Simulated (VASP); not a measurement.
Wanted: the native input for a VASP 6.6.1 run.

```
Task                   : single point
Functional             : PBE
Potentials or basis    : VASP PAW PBE potentials, release 64 (Sc_sv, P, As)
Cutoff                 : 520 eV
k mesh                 : 8 × 8 × 6
Occupations            : gaussian, width 0.02 eV
Spin                   : no spin polarisation
Dipole correction      : no
Further INCAR settings : ALGO = Fast; EDIFF = 1e-07; NBANDS = 24
```

The structure of Sc2AsP lies in POSCAR:

```
Sc2AsP
1.0
    4.1270535848      0.0000000000      0.0000000000
    0.0000000000      4.1270535848      0.0000000000
    0.0000000000      0.0000000000      5.9319708319
Sc P As
2 1 1
Direct
    0.5000000000      0.0000000000      0.7456888681
    0.0000000000      0.5000000000      0.2543111319
    0.0000000000      0.0000000000      0.0000000000
    0.5000000000      0.5000000000      0.5000000000
```

The cell comes from a database or a generator and needn't be the stable form of this composition.

The cell isn't the ideal one: B replaced by Sc, lengths x 1.262, strained and moved within the space group.

One way to write it, as run:

INCAR

```
SYSTEM = Sc2AsP
PREC     = Accurate       ! precision mode
ENCUT    = 520            ! plane-wave cutoff, eV
EDIFF    = 1E-7           ! SCF threshold, eV
ISMEAR   = 0              ! smearing method
SIGMA    = 0.02           ! smearing width, eV
LREAL    = .False.        ! projectors in reciprocal space
LASPH    = .True.         ! aspherical terms in the spheres
NELM     = 100            ! most SCF steps
ALGO     = Fast           ! electronic algorithm
ISIF     = 2              ! what is computed and relaxed
LWAVE    = .False.        ! write WAVECAR
LCHARG   = .False.        ! write CHGCAR
GGA      = PE             ! functional
NBANDS   = 24             ! bands
```

KPOINTS

```
Automatic mesh
0
Gamma
  8 8 6
  0 0 0
```

Potentials or basis: VASP PAW PBE potentials, release 64 (Sc_sv, P, As).

Command:

```console
$ cat potpaw_PBE.64/Sc_sv/POTCAR potpaw_PBE.64/P/POTCAR potpaw_PBE.64/As/POTCAR > POTCAR
$ mpirun -np 1 vasp_std > vasp.out
```

Results of the run:

```yaml
Pressure: 5.7 GPa
Largest_force: 1.084 eV/Å
Band_gap_on_the_k_mesh: 1.42 eV, indirect (least direct gap 1.43 eV)
```

Caveat: forces of over 1 eV/Å show positions far from the minimum, so gaps and moduli don't describe the material at rest.

It took 3.7 min on 1 thread of Intel(R) Xeon(R) Platinum 8488C (Sapphire Rapids), on a shared host, peak memory 0.31 GiB.
